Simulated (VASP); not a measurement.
Shape and ions are relaxed at each volume.

Energy against volume of CdS (wurtzite). These are revPBE GGA, VASP's PBE PAW potentials (set 64) (plane waves; VASP) values and carry that method's errors.

```tsv
V (Å³/atom)	E (eV/atom)
25.323	-2.78014
26.132	-2.79300
26.940	-2.79715
27.748	-2.79392
28.556	-2.78447
```

Problem. Fit a third-order Birch-Murnaghan equation of state.

Solution. 
```
Property                                        Result
---------------------------------------  -------------
volume per atom                          26.97 Å³/atom
bulk modulus                                  48.4 GPa
pressure derivative of the bulk modulus           4.58
```

Measured: bulk modulus 60.7 GPa (computed value off by -20.3 %), as given by Cormac Toher et al., Physical Review Materials (2017), arXiv:1611.05714. The calculation is for a static lattice, while the measured bulk modulus holds thermal and zero-point effects, which are part of the difference.

The compound is CdS in the wurtzite structure. It was relaxed first, which changed the volume by +8 %.
